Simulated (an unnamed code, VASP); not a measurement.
# Cross-check of AlGaP2 between VASP and the unnamed code, part 2 of 3

Wanted: the spread between two codes on one cell, functional and k mesh. The cell is taken from a series of runs on this material, whose earlier steps may have relaxed, scaled, displaced or heated it; both programs get it as it stands.

VASP 6.6.1 and the unnamed code.

So far: The structure; the unnamed code: zone-centre phonons, PBEsol.

**3. VASP: zone-centre phonons, PBEsol**

Level of this step: PBEsol; plane waves and PAW (Al, Ga_d, P) (VASP).

The same cell, functional, mesh and smearing now go to VASP, with its own data sets.

Lines of VASP's logs that name or quote its potential files are left out.

Input file INCAR:

```
SYSTEM = AlGaP2
PREC = Accurate
ENCUT = 500
EDIFF = 1E-08
NELM = 120
ISMEAR = -1
SIGMA = 0.1
LREAL = .FALSE.
ALGO = Normal
GGA = PS
NELECT = 26.4
NBANDS = 19
LORBIT = 11
LWAVE = .FALSE.
LCHARG = .FALSE.
ISIF = 2
IBRION = 8
LASPH = .TRUE.
GGA_COMPAT = .FALSE.
KPAR = 2
```

Input file POSCAR:

```
AlGaP2
1.0
    3.8590823441      0.0000000000      0.0000000000
    0.0000000000      3.8590823441      0.0000000000
    0.0000000000      0.0000000000      5.4523478643
Al Ga P
1 1 2
Direct
    0.5000000000      0.5000000000      0.5000000000
    0.0000000000      0.0000000000      0.0000000000
    0.0000000000      0.5000000000      0.2496783549
    0.5000000000      0.0000000000      0.7503216451
```

Input file KPOINTS:

```
Automatic mesh
0
Gamma
10 10 6
0 0 0
```

The projector-augmented-wave data sets are Al, Ga_d and P (PBE family, release 64).

Command:

```console
$ mpirun -np 2 vasp_std
```

What it wrote:

```text
[banner, memory and clock lines left out]
running    2 mpi-ranks, on    1 nodes
 distrk:  each k-point on    1 cores,    2 groups
 distr:  one band on    1 cores,    1 groups

 POSCAR found type information on POSCAR AlGaP
 POSCAR found :  3 types and       4 ions
|                                                                             |
|               ----> ADVICE to this user running VASP <----                  |
|                                                                             |
|     You enforced a specific xc type in the INCAR file but a different       |
|     [... a line on the potential file left out ...]
|     I HOPE YOU KNOW WHAT YOU ARE DOING!                                     |
|                                                                             |

 LDA part: xc-table for (Slater+PW92), standard interpolation
 POSCAR, INCAR and KPOINTS ok, starting setup
 FFT: planning ... GRIDC
 FFT: planning ... GRID_SOFT
 FFT: planning ... GRID
 WAVECAR not read
 entering main loop
       N       E                     dE             d eps       ncg     rms          rms(c)
DAV:   1     0.141824137994E+03    0.14182E+03   -0.11980E+04  3252   0.156E+03
DAV:   2    -0.420301901422E+01   -0.14603E+03   -0.14056E+03  3532   0.339E+02
DAV:   3    -0.185806114724E+02   -0.14378E+02   -0.14092E+02  3780   0.902E+01
DAV:   4    -0.190622517508E+02   -0.48164E+00   -0.47889E+00  4247   0.161E+01
DAV:   5    -0.190721532769E+02   -0.99015E-02   -0.98940E-02  4104   0.216E+00BRMIX: very serious problems
 the old and the new charge density differ
 old charge density:    26.00000 new   26.40000
BRMIX: very serious problems
 the old and the new charge density differ
 old charge density:    26.00000 new   26.40000
    0.619E+00
DAV:   6    -0.184534561254E+02    0.61870E+00   -0.11492E+00  4795   0.131E+01    0.393E+00
DAV:   7    -0.183699751828E+02    0.83481E-01   -0.40170E-01  3859   0.350E+00    0.145E+00
DAV:   8    -0.183637310911E+02    0.62441E-02   -0.35530E-02  4496   0.225E+00    0.236E-01
DAV:   9    -0.183636908354E+02    0.40256E-04   -0.25994E-03  4395   0.865E-01    0.986E-02
DAV:  10    -0.183637137005E+02   -0.22865E-04   -0.24600E-04  3744   0.109E-01    0.423E-02
DAV:  11    -0.183637379794E+02   -0.24279E-04   -0.53766E-05  3956   0.788E-02    0.142E-02
DAV:  12    -0.183637383611E+02   -0.38173E-06   -0.61134E-06  4064   0.178E-02    0.110E-02
DAV:  13    -0.183637387224E+02   -0.36128E-06   -0.89143E-07  4016   0.982E-03    0.237E-03
DAV:  14    -0.183637387427E+02   -0.20322E-07   -0.11844E-07  4227   0.555E-03    0.570E-04
DAV:  15    -0.183637387589E+02   -0.16162E-07   -0.15316E-08  2311   0.128E-03    0.122E-04
DAV:  16    -0.183637387526E+02    0.63051E-08   -0.56018E-09  2048   0.114E-03
   1 F= -.18363739E+02 E0= -.18346502E+02  d E =-.344737E-01
 Linear response reoptimize wavefunctions to high precision
DAV:   1    -0.183637387519E+02    0.71577E-09   -0.20921E-09  2254   0.776E-04
DAV:   2    -0.183637387520E+02   -0.94133E-10   -0.85556E-10  2006   0.260E-04
 Linear response DOF=           7
 Linear response progress:
  Degree of freedom:   1/  7
       N       E                     dE             d eps       ncg     rms          rms(c)
RMM:   1    -0.830358592472E-02   -0.83036E-02    0.70255E-03 16465   0.513E-01
RMM:   2    -0.710197004747E-02    0.12016E-02   -0.10162E-03 13898   0.162E-01    0.782E-02
RMM:   3    -0.702948695296E-02    0.72483E-04   -0.17918E-04 15121   0.636E-02    0.419E-02
RMM:   4    -0.703997000828E-02   -0.10483E-04   -0.86178E-05 15397   0.351E-02    0.109E-02
RMM:   5    -0.702471762946E-02    0.15252E-04   -0.45605E-06 14996   0.129E-02    0.245E-03
RMM:   6    -0.702506133852E-02   -0.34371E-06   -0.56091E-07 14931   0.437E-03    0.937E-04
RMM:   7    -0.702339320191E-02    0.16681E-05   -0.16138E-07 15236   0.240E-03    0.216E-04
RMM:   8    -0.702319300254E-02    0.20020E-06    0.20637E-08 15271   0.918E-04    0.170E-04
RMM:   9    -0.702303338307E-02    0.15962E-06    0.15706E-08 15795   0.380E-04    0.653E-05
RMM:  10    -0.702322317192E-02   -0.18979E-06   -0.56348E-09 15479   0.192E-04    0.381E-05
RMM:  11    -0.702321354509E-02    0.96268E-08    0.11598E-08 15829   0.656E-05    0.940E-06
 first order change of Fermi-energy   0.25941E-04
 force on displaced ion       1 direction 1 :  -8.984   0.000  -0.015
 Linear response progress:
  Degree of freedom:   2/  7
       N       E                     dE             d eps       ncg     rms          rms(c)
RMM:   1    -0.133474273517E-01   -0.13347E-01   -0.92339E-03 12976   0.605E-01
RMM:   2    -0.876309332716E-02    0.45843E-02   -0.20438E-03 10329   0.222E-01    0.850E-02
RMM:   3    -0.872892105815E-02    0.34172E-04   -0.16109E-04 11317   0.777E-02    0.407E-02
RMM:   4    -0.871554300303E-02    0.13378E-04   -0.29237E-05 11219   0.309E-02    0.113E-02
RMM:   5    -0.871668530244E-02   -0.11423E-05   -0.59309E-06 11514   0.127E-02    0.385E-03
RMM:   6    -0.871356747647E-02    0.31178E-05    0.53906E-08 11637   0.481E-03    0.206E-03
RMM:   7    -0.871317496485E-02    0.39251E-06   -0.50956E-07 11474   0.178E-03    0.665E-04
RMM:   8    -0.871280533673E-02    0.36963E-06   -0.29731E-08 11519   0.686E-04    0.197E-04
RMM:   9    -0.871301833103E-02   -0.21299E-06    0.91649E-08 11145   0.299E-04    0.317E-05
[...]
RMM:  13    -0.165149958814E+00    0.30749E-07    0.24131E-07 16415   0.127E-04    0.460E-06
RMM:  14    -0.165149949977E+00    0.88370E-08    0.10078E-07 16773   0.805E-05    0.514E-07
RMM:  15    -0.165149950041E+00   -0.63338E-10    0.81884E-08 16957   0.562E-05    0.124E-06
 first order change of Fermi-energy   0.73645E-05
 force on displaced ion       2 direction 1 :  -8.064   0.000   0.011
 Linear response progress:
  Degree of freedom:   4/  7
       N       E                     dE             d eps       ncg     rms          rms(c)
RMM:   1    -0.171290655099E+00   -0.17129E+00    0.10789E-01  6910   0.859E+00
RMM:   2    -0.169477455957E+00    0.18132E-02   -0.36608E-02 10111   0.139E+00    0.734E-02
RMM:   3    -0.169330908919E+00    0.14655E-03   -0.52895E-03 10899   0.427E-01    0.475E-02
RMM:   4    -0.169287360314E+00    0.43549E-04   -0.18161E-03 11531   0.172E-01    0.227E-02
RMM:   5    -0.169234921934E+00    0.52438E-04   -0.96397E-05 11037   0.521E-02    0.482E-03
RMM:   6    -0.169230757797E+00    0.41641E-05   -0.15544E-05 11134   0.203E-02    0.166E-03
RMM:   7    -0.169227609847E+00    0.31480E-05   -0.37582E-06 11369   0.917E-03    0.683E-04
RMM:   8    -0.169228494021E+00   -0.88417E-06   -0.11615E-06 11265   0.396E-03    0.305E-04
RMM:   9    -0.169227815394E+00    0.67863E-06   -0.47771E-07 11581   0.188E-03    0.944E-05
RMM:  10    -0.169227221691E+00    0.59370E-06   -0.91827E-08 11495   0.924E-04    0.802E-05
RMM:  11    -0.169227013373E+00    0.20832E-06   -0.29676E-08 11731   0.439E-04    0.302E-05
RMM:  12    -0.169226988815E+00    0.24557E-07   -0.80279E-08 11755   0.223E-04    0.907E-06
RMM:  13    -0.169226974064E+00    0.14751E-07   -0.91328E-10 12056   0.119E-04    0.671E-06
RMM:  14    -0.169226950158E+00    0.23907E-07    0.40155E-09 11855   0.713E-05    0.233E-06
RMM:  15    -0.169226959960E+00   -0.98025E-08    0.13317E-08 12465   0.481E-05    0.958E-07
 first order change of Fermi-energy  -0.14363E-03
 force on displaced ion       2 direction 3 :   0.000   0.000  -9.819
 Linear response progress:
  Degree of freedom:   5/  7
       N       E                     dE             d eps       ncg     rms          rms(c)
RMM:   1    -0.547096028358E-01   -0.54710E-01    0.22948E-02 17012   0.124E+00
RMM:   2    -0.506877346558E-01    0.40219E-02   -0.34158E-03 13504   0.358E-01    0.114E-01
RMM:   3    -0.509139041208E-01   -0.22617E-03   -0.43820E-04 14679   0.120E-01    0.546E-02
RMM:   4    -0.512631638765E-01   -0.34926E-03   -0.16090E-04 14750   0.578E-02    0.156E-02
RMM:   5    -0.512850587248E-01   -0.21895E-04   -0.15188E-05 15535   0.216E-02    0.713E-03
RMM:   6    -0.512756834489E-01    0.93753E-05   -0.18517E-06 14998   0.741E-03    0.478E-03
RMM:   7    -0.512802463906E-01   -0.45629E-05   -0.50985E-07 15414   0.321E-03    0.836E-04
RMM:   8    -0.512774341394E-01    0.28123E-05   -0.60844E-08 15263   0.116E-03    0.426E-04
RMM:   9    -0.512765080337E-01    0.92611E-06    0.45250E-08 15603   0.453E-04    0.216E-04
RMM:  10    -0.512771470948E-01   -0.63906E-06    0.30811E-08 15202   0.214E-04    0.176E-05
RMM:  11    -0.512770731344E-01    0.73960E-07    0.30108E-08 16213   0.990E-05    0.112E-05
RMM:  12    -0.512770867114E-01   -0.13577E-07    0.21260E-08 15602   0.567E-05    0.154E-05
RMM:  13    -0.512770654453E-01    0.21266E-07    0.18794E-08 15685   0.416E-05    0.142E-06
RMM:  14    -0.512770638195E-01    0.16258E-08    0.39241E-08 13324   0.349E-05    0.193E-06
 first order change of Fermi-energy  -0.47333E-04
 force on displaced ion       3 direction 1 : -10.053   0.000  -0.001
 Linear response progress:
  Degree of freedom:   6/  7
       N       E                     dE             d eps       ncg     rms          rms(c)
RMM:   1    -0.541716015547E-01   -0.54172E-01    0.11730E-02 17674   0.172E+00
RMM:   2    -0.494216791496E-01    0.47499E-02   -0.64054E-03 13113   0.488E-01    0.112E-01
RMM:   3    -0.495780642142E-01   -0.15639E-03   -0.59052E-04 14794   0.163E-01    0.510E-02
RMM:   4    -0.498336128353E-01   -0.25555E-03   -0.13140E-04 14920   0.671E-02    0.138E-02
RMM:   5    -0.498691951865E-01   -0.35582E-04   -0.13393E-05 15424   0.241E-02    0.600E-03
RMM:   6    -0.498504487278E-01    0.18746E-04   -0.23960E-06 15176   0.935E-03    0.366E-03
RMM:   7    -0.498530945216E-01   -0.26458E-05   -0.53429E-07 15620   0.315E-03    0.275E-03
RMM:   8    -0.498518285449E-01    0.12660E-05   -0.29690E-07 14832   0.149E-03    0.113E-04
RMM:   9    -0.498506817988E-01    0.11467E-05    0.47258E-08 15605   0.519E-04    0.114E-04
RMM:  10    -0.498503994459E-01    0.28235E-06    0.72908E-08 15494   0.205E-04    0.176E-05
RMM:  11    -0.498505221469E-01   -0.12270E-06    0.54749E-08 15459   0.966E-05    0.520E-06
RMM:  12    -0.498505003282E-01    0.21819E-07    0.71486E-08 16212   0.542E-05    0.341E-06
RMM:  13    -0.498505083147E-01   -0.79866E-08    0.71211E-08 15503   0.394E-05    0.830E-07
 first order change of Fermi-energy   0.17676E-04
 force on displaced ion       3 direction 2 :   0.000  -9.625  -0.001
 Linear response progress:
  Degree of freedom:   7/  7
       N       E                     dE             d eps       ncg     rms          rms(c)
RMM:   1    -0.613792404377E-01   -0.61379E-01    0.25216E-02 12177   0.159E+00
RMM:   2    -0.568810303741E-01    0.44982E-02   -0.51613E-03 10290   0.420E-01    0.113E-01
RMM:   3    -0.570428306493E-01   -0.16180E-03   -0.63656E-04 11087   0.150E-01    0.507E-02
RMM:   4    -0.572449972665E-01   -0.20217E-03   -0.13538E-04 11175   0.647E-02    0.183E-02
RMM:   5    -0.572989986546E-01   -0.54001E-04   -0.15471E-05 11761   0.269E-02    0.648E-03
RMM:   6    -0.572926727598E-01    0.63259E-05   -0.14856E-06 11007   0.918E-03    0.478E-03
RMM:   7    -0.572919763116E-01    0.69645E-06   -0.45900E-07 11833   0.377E-03    0.504E-04
RMM:   8    -0.572923488835E-01   -0.37257E-06   -0.63176E-08 11459   0.138E-03    0.461E-04
RMM:   9    -0.572922940293E-01    0.54854E-07   -0.21332E-09 11456   0.554E-04    0.125E-04
RMM:  10    -0.572922476791E-01    0.46350E-07   -0.10767E-08 11644   0.218E-04    0.424E-05
RMM:  11    -0.572921563986E-01    0.91280E-07   -0.60983E-09 11936   0.954E-05    0.878E-06
RMM:  12    -0.572921863108E-01   -0.29912E-07   -0.40209E-09 11748   0.556E-05    0.730E-06
RMM:  13    -0.572921828683E-01    0.34425E-08   -0.72353E-09 11963   0.396E-05    0.339E-06
 first order change of Fermi-energy  -0.31125E+00
 force on displaced ion       3 direction 3 :   0.000   0.000 -10.923
 Linear response finished
```

[end of part 2 of 3]

[Lines on the potential files, build, host, timing and source positions are cut from VASP's logs without a mark.]

[Logs are printed without paths, hosts, clocks, repeated set-up lines and the standing remarks that a program may print on its own settings, such as how far it seeks lower states.]

[Hosts, paths, dates, database ids (printed as entryN), source tags and the programs' standing remarks are cut or masked in the printed files.]

[VASP runs that did not converge can be left out without a line of their own.]
